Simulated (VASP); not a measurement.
# CaC2 (R-3m) in VASP: notebook

The runs below take CaC2 through single point, with r2SCAN.

Program: VASP 6.6.1. These are calculated values, not measurements. Logs are shortened: lines on timing, memory, paths and dates and some standing lists are left out, and cuts for length are marked.

## Step 1: The cell of the first run

The structure is trigonal, space group R-3m (No. 166). Conventional cell: a = 3.861 Å, b = 3.861 Å, c = 11.782 Å, α = 90.00°, β = 90.00°, γ = 120.00°. Within 3.5 Å of Ca (site symmetry -3m) lie 12 C at 2.60 to 3.41 Å. C (site symmetry 3m) has 1 C at 1.25 Å within 1.7 Å.

## Step 2: Single point, r2SCAN

File POSCAR:

```
CaC2
1.0
    1.9307387384      1.1147125303      3.9272800703
   -1.9307387384      1.1147125303      3.9272800703
    0.0000000000     -2.2294250607      3.9272800703
Ca C
1 2
Direct
    0.0000000000      0.0000000000      0.0000000000
    0.5528592393      0.5528592393      0.5528592393
    0.4471407607      0.4471407607      0.4471407607
```

File INCAR.step1:

```
  PREC = Accurate
  ENCUT = 520
  ISMEAR = 0
  SIGMA = 0.05
  LREAL = False
  LASPH = True
  NELM = 80
  NBANDS = 16
  GGA = PE
  ALGO = Normal
  EDIFF = 1E-4
  LWAVE = True
  LCHARG = False
```

File INCAR.step2:

```
  PREC = Accurate
  ENCUT = 520
  EDIFF = 1E-6
  ISMEAR = 0
  SIGMA = 0.05
  LREAL = False
  LASPH = True
  NELM = 80
  ALGO = Normal
  ISIF = 2
  LWAVE = False
  LCHARG = False
  METAGGA = R2SCAN
  LMIXTAU = True
  NBANDS = 16
  ISTART = 1
```

File KPOINTS:

```
regular mesh
0
Gamma
  6 6 6
```

Potentials or basis: VASP PAW PBE potentials, release 64 (Ca_sv, C).

The run is started by

```
$ cat potpaw_PBE.64/Ca_sv/POTCAR potpaw_PBE.64/C/POTCAR > POTCAR
$ cp INCAR.step1 INCAR
$ mpirun -np 1 vasp_std > vasp.out
$ cp INCAR.step2 INCAR
$ mpirun -np 1 vasp_std > vasp.out
```

OUTCAR:

```text
PREC = Accurate
   ENCUT = 520
   EDIFF = 1E-6
   ISMEAR = 0
   LREAL = False
   LASPH = True
   NELM = 80
   ISIF = 2
   METAGGA = R2SCAN
   ISTART = 1

 ion  position               nearest neighbor table
   1  0.000  0.000  0.000-   2 2.60   3 2.60   2 2.60   2 2.60   3 2.60   3 2.60
   2  0.553  0.553  0.553-   3 1.25   1 2.60   1 2.60   1 2.60
   3  0.447  0.447  0.447-   2 1.25   1 2.60   1 2.60   1 2.60

  LATTYP: Found a trigonal (rhomboedric) cell.
 ALAT       =     4.5159566929
 COS(alpha) =     0.6344241660

  Lattice vectors:

 A1 = (   1.9307387384,   1.1147125303,   3.9272800703)
 A2 = (  -1.9307387384,   1.1147125303,   3.9272800703)
 A3 = (   0.0000000000,  -2.2294250607,   3.9272800703)

Analysis of symmetry for initial positions (statically):
=====================================================================
 Subroutine PRICEL returns:
 Original cell was already a primitive cell.

 Routine SETGRP: Setting up the symmetry group for a
 trigonal (rhombohedral) supercell.

 Subroutine GETGRP returns: Found 12 space group operations
 (whereof 12 operations were pure point group operations)
 out of a pool of 12 trial point group operations.

The static configuration has the point symmetry D_3d.

Analysis of symmetry for dynamics (positions and initial velocities):
=====================================================================
 Subroutine PRICEL returns:
 Original cell was already a primitive cell.

 Routine SETGRP: Setting up the symmetry group for a
 trigonal (rhombohedral) supercell.

 Subroutine GETGRP returns: Found 12 space group operations
 (whereof 12 operations were pure point group operations)
 out of a pool of 12 trial point group operations.

The dynamic configuration has the point symmetry D_3d.

 Subroutine INISYM returns: Found 12 space group operations
 (whereof 12 operations are pure point group operations),
 and found     1 'primitive' translations

----------------------------------------------------------------------------------------

                                     Primitive cell

  volume of cell :      50.7142

  direct lattice vectors                    reciprocal lattice vectors
     1.930738738  1.114712530  3.927280070     0.258968233  0.149515379  0.084876385
    -1.930738738  1.114712530  3.927280070    -0.258968233  0.149515379  0.084876385
     0.000000000 -2.229425061  3.927280070     0.000000000 -0.299030758  0.084876385

  length of vectors
     4.515956693  4.515956693  4.515956693     0.310843039  0.310843039  0.310843039
[... 85 lines left out ...]
   EDIFFG = 0.1E-04   stopping-criterion for IOM
   NSW    =      0    number of steps for IOM
   IBRION =     -1    ionic relax: 0-MD 1-quasi-New 2-CG
   NFREE  =      0    steps in history (QN), initial steepest desc. (CG)
   ISIF   =      2    stress and relaxation
   ISYM   =      2    0-nonsym 1-usesym 2-fastsym
   POTIM  = 0.5000    time-step for ionic-motion
   TEBEG  =    0.0;   TEEND  =   0.0 temperature during run
   PSTRESS=    0.0 pullay stress
   NELECT =      18.0000    total number of electrons
   NUPDOWN=      -1.0000    fix difference up-down
   EMIN   =  10.00;   EMAX   =-10.00  energy-range for DOS
   EFERMI =   0.00;   METHOD = LEGACY
   ISMEAR =     0;   SIGMA  =   0.05  broadening in eV -4-tet -1-fermi 0-gaus
   EFERMI_NEDOS =   21; number of points for ismear=-14 and -15
   IALGO  =     38    algorithm
   IMIX   =      4    mixing-type and parameters
     AMIX     =   0.40;   BMIX     =  1.00
     AMIX_MAG =   1.60;   BMIX_MAG =  1.00
  volume/ion in A,a.u.               =      16.90       114.08
  Fermi-wavevector in a.u.,A,eV,Ry     =   1.159104  2.190389 18.279735  1.343523
  Thomas-Fermi vector in A             =   2.295700
   LORBIT       =      0    0 simple, 1 ext, 2 COOP (PROOUT), +10 PAW based schemes
   METAGGA = R2SCAN    functional components
   LHFCALC =     F    Hartree Fock is set to
   AEXX    =    0.0000 exact exchange contribution
   IVDW    =     0    specifies the selected vdW correction
   LEPSILON=     F    determine dielectric tensor
   LRPA    =     F    only Hartree local field effects (RPA)
 non-spin polarized calculation
 Gauss-broadening in eV      SIGMA  =   0.05
  energy-cutoff  :      520.00
  volume of cell :       50.71
 maximum number of plane-waves:      1385
 NGX is ok and might be reduce to    36
   NGX = 17   NGY = 17   NGZ = 17

 number of electron      18.0000001 magnetization

 Free energy of the ion-electron system (eV)
  ---------------------------------------------------
  ext. energy  EPLUGINS =         0.00000000
  ---------------------------------------------------
  free energy    TOTEN  =       -27.18148414 eV

  energy without entropy =      -27.18148414  energy(sigma->0) =      -27.18148414

 E-fermi :   1.1821     XC(G=0):  -9.6021

 val. band max:        0.8502014319   @ k =   0.5000   0.5000   0.5000
 cond. band min:       3.9591437161   @ k =   0.5000   0.5000   0.0000
 fundamental gap:      3.1089422842
 Fermi energy:         1.1821334535

 k-point     1 :       0.0000    0.0000    0.0000
  band No.  band energies     occupation
      1     -39.7156      2.00000
      2     -19.9073      2.00000
      3     -19.7661      2.00000
      4     -19.7661      2.00000
      5     -12.5024      2.00000
      6      -2.2429      2.00000
[... 433 lines left out ...]
      3     -19.9057      2.00000
      4     -19.8291      2.00000
      5     -12.1738      2.00000
      6      -3.2424      2.00000
[... 8 lines left out ...]
     15       9.9428      0.00000
     16      10.8954      0.00000

 [... further k-points ...]

------------------------ aborting loop because EDIFF is reached ----------------------------------------

  FORCE on cell =-STRESS in cart. coord.  units (eV):
  Direction    XX          YY          ZZ          XY          YZ          ZX
  --------------------------------------------------------------------------------------
  -------------------------------------------------------------------------------------
  Total        0.0967658      0.0967658      0.2913389      0.0000000     -0.0000000      0.0000000
  in kB        3.0570517      3.0570517      9.2040611      0.0000000     -0.0000000      0.0000000
  external PRESSURE =       5.1060549 kB  Pullay stress =       0.0000000 kB

 VOLUME and BASIS-vectors are now :
 -----------------------------------------------------------------------------
  energy-cutoff  :      520.00
  volume of cell :       50.71
      direct lattice vectors                 reciprocal lattice vectors
     1.930738738  1.114712530  3.927280070     0.258968233  0.149515379  0.084876385
    -1.930738738  1.114712530  3.927280070    -0.258968233  0.149515379  0.084876385
     0.000000000 -2.229425061  3.927280070     0.000000000 -0.299030758  0.084876385

 POSITION                                       TOTAL-FORCE (eV/Angst)
 -----------------------------------------------------------------------------------
      0.00000      0.00000      0.00000         0.000000      0.000000      0.000000
      0.00000     -0.00000      6.51370         0.000000     -0.000000      0.160163
      0.00000     -0.00000      5.26814         0.000000      0.000000     -0.160163
 -----------------------------------------------------------------------------------
    total drift:                               -0.000000     -0.000000      0.000000

  FREE ENERGIE OF THE ION-ELECTRON SYSTEM (eV)
  ---------------------------------------------------
  free  energy   TOTEN  =       -27.1814841407 eV

  energy  without entropy=      -27.1814841407  energy(sigma->0) =      -27.18148414
```

OUTCAR.step1:

```text
PREC = Accurate
   ENCUT = 520
   ISMEAR = 0
   LREAL = False
   LASPH = True
[... 682 lines left out ...]
      0.00000      0.00000      0.00000        -0.000000     -0.000000      0.000000
      0.00000     -0.00000      6.51370         0.000000     -0.000000      0.737946
      0.00000     -0.00000      5.26814         0.000000      0.000000     -0.737946
 -----------------------------------------------------------------------------------
    total drift:                               -0.000000     -0.000000      0.000000

  FREE ENERGIE OF THE ION-ELECTRON SYSTEM (eV)
  ---------------------------------------------------
  free  energy   TOTEN  =       -20.2220922765 eV

  energy  without entropy=      -20.2220922765  energy(sigma->0) =      -20.22209228
```

Wall time 2.6 min (1 thread of Intel Xeon Platinum 8488C (Sapphire Rapids), shared host); peak memory 0.22 GiB.

What came out:

```
Free energy            : -27.1815 eV
Pressure               : 0.5 GPa
Largest force          : 0.160 eV/Å
Band gap on the k mesh : 3.11 eV (least direct gap 4.34 eV)
```

Forces in eV/Å, atoms in the order of the input:
```
Ca   0.000  0.000  0.000
C    0.000  0.000  0.160
C    0.000  0.000 -0.160
```

Levels at points of the mesh, in eV from the valence-band top:
```tsv
k point	band 7	band 8	band 9	band 10	band 11	band 12
(0.00, 0.00, 0.00)	-2.79	-0.75	-0.75	3.59	3.59	4.89
(0.50, 0.00, 0.00)	-2.79	-1.50	-1.19	5.54	5.74	5.78
(0.50, 0.50, 0.00)	-2.12	-1.32	-1.27	3.11	4.57	5.50
(0.50, 0.50, 0.50)	-1.45	-1.45	0.00	6.31	6.41	6.65
```

Caveat: the PAW data sets were made with another functional, which shifts forces and pressure a little.

## Step 3: Single point, r2SCAN (biaxial strain in the a-b plane: -3.0 %)

File POSCAR:

```
CaC2
1.0
    3.7456190773      0.0000000000      0.0000000000
   -1.8728095386      3.2438012738      0.0000000000
    0.0000000000      0.0000000000     11.9939725896
Ca C
3 6
Direct
    0.0000000000      0.0000000000      0.0000000000
    0.6666666667      0.3333333333      0.3333333333
    0.3333333333      0.6666666667      0.6666666667
    0.6666666667      0.3333333333      0.8855824757
    0.6666666667      0.3333333333      0.7810841909
    0.3333333333      0.6666666667      0.2189158091
    0.3333333333      0.6666666667      0.1144175243
    0.0000000000      0.0000000000      0.5522491424
    0.0000000000      0.0000000000      0.4477508576
```

File INCAR.step1:

```
SYSTEM = CaC2
PREC = Accurate
ENCUT = 520
ISMEAR = 0
SIGMA = 0.02
LREAL = .False.
LASPH = .True.
NELM = 80
NBANDS = 37
GGA = PE
ALGO = Normal
EDIFF = 1E-4
LWAVE = .True.
LCHARG = .False.
```

File INCAR.step2:

```
SYSTEM = CaC2
PREC = Accurate
ENCUT = 520
EDIFF = 1E-6
ISMEAR = 0
SIGMA = 0.02
LREAL = .False.
LASPH = .True.
NELM = 80
ALGO = Normal
ISIF = 2
LWAVE = .False.
LCHARG = .True.
METAGGA = R2SCAN
LMIXTAU = .True.
LELF = .True.
LVHAR = .True.
NBANDS = 37
ISTART = 1
```

File KPOINTS:

```
regular mesh
0
Gamma
  9 9 2
  0 0 0
```

Potentials or basis: VASP PAW PBE potentials, release 64 (Ca_sv, C).

The run is started by

```
$ cat potpaw_PBE.64/Ca_sv/POTCAR potpaw_PBE.64/C/POTCAR > POTCAR
$ cp INCAR.step1 INCAR
$ mpirun -np 1 vasp_std > vasp.out
$ cp INCAR.step2 INCAR
$ mpirun -np 1 vasp_std > vasp.out
```

OUTCAR:

```text
SYSTEM = CaC2
   PREC = Accurate
   ENCUT = 520
   EDIFF = 1E-6
   ISMEAR = 0
   LREAL = .False.
   LASPH = .True.
   NELM = 80
   ISIF = 2
   METAGGA = R2SCAN
   ISTART = 1

 ion  position               nearest neighbor table
   1  0.000  0.000  0.000-   4 2.56   7 2.56   7 2.56   4 2.56   4 2.56   7 2.56
   2  0.667  0.333  0.333-   6 2.56   6 2.56   6 2.56   9 2.56   9 2.56   9 2.56
   3  0.333  0.667  0.667-   5 2.56   5 2.56   5 2.56   8 2.56   8 2.56   8 2.56
   4  0.667  0.333  0.886-   5 1.25   1 2.56   1 2.56   1 2.56
   5  0.667  0.333  0.781-   4 1.25   3 2.56   3 2.56   3 2.56
   6  0.333  0.667  0.219-   7 1.25   2 2.56   2 2.56   2 2.56
   7  0.333  0.667  0.114-   6 1.25   1 2.56   1 2.56   1 2.56
   8  0.000  0.000  0.552-   9 1.25   3 2.56   3 2.56   3 2.56
   9  0.000  0.000  0.448-   8 1.25   2 2.56   2 2.56   2 2.56

  LATTYP: Found a hexagonal cell.
 ALAT       =     3.7456190773
 C/A-ratio  =     3.2021335705

  Lattice vectors:

 A1 = (   3.7456190773,   0.0000000000,   0.0000000000)
 A2 = (  -1.8728095386,   3.2438012738,   0.0000000000)
 A3 = (   0.0000000000,   0.0000000000,  11.9939725896)
[... 207 lines left out ...]
  band No.  band energies     occupation
      1     -39.3079      2.00000
      2     -39.3063      2.00000
      3     -39.3063      2.00000
      4     -19.5679      2.00000
      5     -19.5679      2.00000
      6     -19.5110      2.00000
[... 949 lines left out ...]
     36       7.9123      0.00000
     37       8.3503      0.00000

------------------------ aborting loop because EDIFF is reached ----------------------------------------

  FORCE on cell =-STRESS in cart. coord.  units (eV):
  Direction    XX          YY          ZZ          XY          YZ          ZX
  --------------------------------------------------------------------------------------
  -------------------------------------------------------------------------------------
  Total        3.9392220      3.9392220     -1.8606827      0.0000000     -0.0000000     -0.0000000
  in kB       43.3091974     43.3091974    -20.4570025      0.0000000     -0.0000000     -0.0000000
  external PRESSURE =      22.0537974 kB  Pullay stress =       0.0000000 kB

 VOLUME and BASIS-vectors are now :
 -----------------------------------------------------------------------------
  energy-cutoff  :      520.00
  volume of cell :      145.73
      direct lattice vectors                 reciprocal lattice vectors
     3.745619077  0.000000000  0.000000000     0.266978563  0.154140145  0.000000000
    -1.872809539  3.243801274  0.000000000     0.000000000  0.308280291  0.000000000
     0.000000000  0.000000000 11.993972590     0.000000000  0.000000000  0.083375211

 POSITION                                       TOTAL-FORCE (eV/Angst)
 -----------------------------------------------------------------------------------
      0.00000      0.00000      0.00000        -0.000000     -0.000000      0.000000
      1.87281      1.08127      3.99799        -0.000000     -0.000000      0.000000
     -0.00000      2.16253      7.99598        -0.000000     -0.000000      0.000000
      1.87281      1.08127     10.62165         0.000000      0.000000     -0.732035
      1.87281      1.08127      9.36830        -0.000000     -0.000000      0.732035
     -0.00000      2.16253      2.62567         0.000000     -0.000000     -0.732035
     -0.00000      2.16253      1.37232        -0.000000     -0.000000      0.732035
      0.00000      0.00000      6.62366         0.000000      0.000000     -0.732035
      0.00000      0.00000      5.37031        -0.000000     -0.000000      0.732035
 -----------------------------------------------------------------------------------
    total drift:                               -0.000000      0.000000      0.000000

  FREE ENERGIE OF THE ION-ELECTRON SYSTEM (eV)
  ---------------------------------------------------
  free  energy   TOTEN  =       -81.4175490869 eV

  energy  without entropy=      -81.4175490869  energy(sigma->0) =      -81.41754909
```

OUTCAR.step1:

```text
SYSTEM = CaC2
   PREC = Accurate
   ENCUT = 520
   ISMEAR = 0
   LREAL = .False.
   LASPH = .True.
   NELM = 80
[... 1216 lines left out ...]
     -0.00000      2.16253      1.37232        -0.000000      0.000000      0.142376
      0.00000      0.00000      6.62366         0.000000     -0.000000     -0.142376
      0.00000      0.00000      5.37031        -0.000000      0.000000      0.142376
 -----------------------------------------------------------------------------------
    total drift:                               -0.000000      0.000000      0.000000

  FREE ENERGIE OF THE ION-ELECTRON SYSTEM (eV)
  ---------------------------------------------------
  free  energy   TOTEN  =       -60.5495965406 eV

  energy  without entropy=      -60.5495965406  energy(sigma->0) =      -60.54959654
```

It took 4.7 min on 1 thread of Intel Xeon 6975P-C (Granite Rapids), shared host; peak memory 0.33 GiB.

What came out:

```
Free energy            : -81.4175 eV
Pressure               : 2.2 GPa
Largest force          : 0.732 eV/Å
Band gap on the k mesh : 3.09 eV
```

Forces on the atoms (eV/Å):
```
Ca   0.000  0.000  0.000
Ca   0.000  0.000  0.000
Ca   0.000  0.000  0.000
C    0.000  0.000 -0.732
C    0.000  0.000  0.732
C    0.000  0.000 -0.732
C    0.000  0.000  0.732
C    0.000  0.000 -0.732
C    0.000  0.000  0.732
```

Stress tensor (GPa, compression positive):
```
 4.33  0.00  0.00
 0.00  4.33  0.00
 0.00  0.00 -2.05
```

Levels at points of the mesh, in eV from the valence-band top:
| k point | band 25 | band 26 | band 27 | band 28 | band 29 | band 30 |
| --- | --- | --- | --- | --- | --- | --- |
| (0.00, 0.00, 0.00) | -0.49 | -0.47 | -0.47 | 3.72 | 3.72 | 5.19 |
| (0.00, 0.00, 0.50) | -0.70 | -0.70 | 0.00 | 4.30 | 4.30 | 4.30 |

Caveat: the cell differs from its parent crystal (biaxial strain in the a-b plane: -3.0 %); the PAW data sets were made with another functional, which shifts forces and pressure a little; an odd mesh through Γ misses points on the zone boundary, where band edges can lie.
